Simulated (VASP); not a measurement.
A run of VASP 6.6.1 is set up as follows.

File INCAR:

```
PREC     = Accurate       # precision mode
ENCUT    = 520            # plane-wave cutoff, eV
EDIFF    = 1E-6           # SCF threshold, eV
ISMEAR   = 0              # smearing method
SIGMA    = 0.1            # smearing width, eV
LREAL    = F              # projectors in reciprocal space
LASPH    = T              # aspherical terms in the spheres
NELM     = 60             # most SCF steps
ALGO     = Fast           # electronic algorithm
ISIF     = 2              # what is computed and relaxed
LWAVE    = F              # write WAVECAR
LCHARG   = F              # write CHGCAR
GGA      = PS             # functional
NBANDS   = 36             # bands
```

The input KPOINTS:

```
regular mesh
0
Gamma
  12 12 12
```

Contents of POSCAR:

```
Cr2B
1.0
   -2.4910021563      2.4910021563      2.0735357433
    2.4910021563     -2.4910021563      2.0735357433
    2.4910021563      2.4910021563     -2.0735357433
Cr B
4 2
Direct
    0.6644803216      0.1644803216      0.8289606432
    0.1644803216      0.3355196784      0.5000000000
    0.3355196784      0.8355196784      0.1710393568
    0.8355196784      0.6644803216      0.5000000000
    0.2500000000      0.2500000000      0.0000000000
    0.7500000000      0.7500000000      0.0000000000
```

Potentials or basis: VASP PAW PBE potentials, release 64 (Cr_pv, B).

Run with:

```bash
$ cat potpaw_PBE.64/Cr_pv/POTCAR potpaw_PBE.64/B/POTCAR > POTCAR
$ mpirun -np 1 vasp_std > vasp.out
```

Task: What does it give for the band gap on the k mesh?

Result: Zero (band 27 reaches 12.28 eV, above the bottom of band 28 at 11.62 eV).

Task: Estimate the largest force.

Result: 0.012 eV/Å.

Forces on the atoms (eV/Å):
```
Cr  -0.008 -0.008  0.000
Cr   0.008 -0.008  0.000
Cr   0.008  0.008  0.000
Cr  -0.008  0.008  0.000
B    0.000  0.000  0.000
B    0.000  0.000  0.000
```

Caveat: the PAW data sets were made with another functional, which shifts forces and pressure a little. Spin polarisation is off, so any magnetic state and its effect on volume and gap are missing.

The PBEsol single point behind this (6 atoms in its input) took 6.1 min on one MPI rank of Intel Xeon 6975P-C. The host was shared with other jobs.
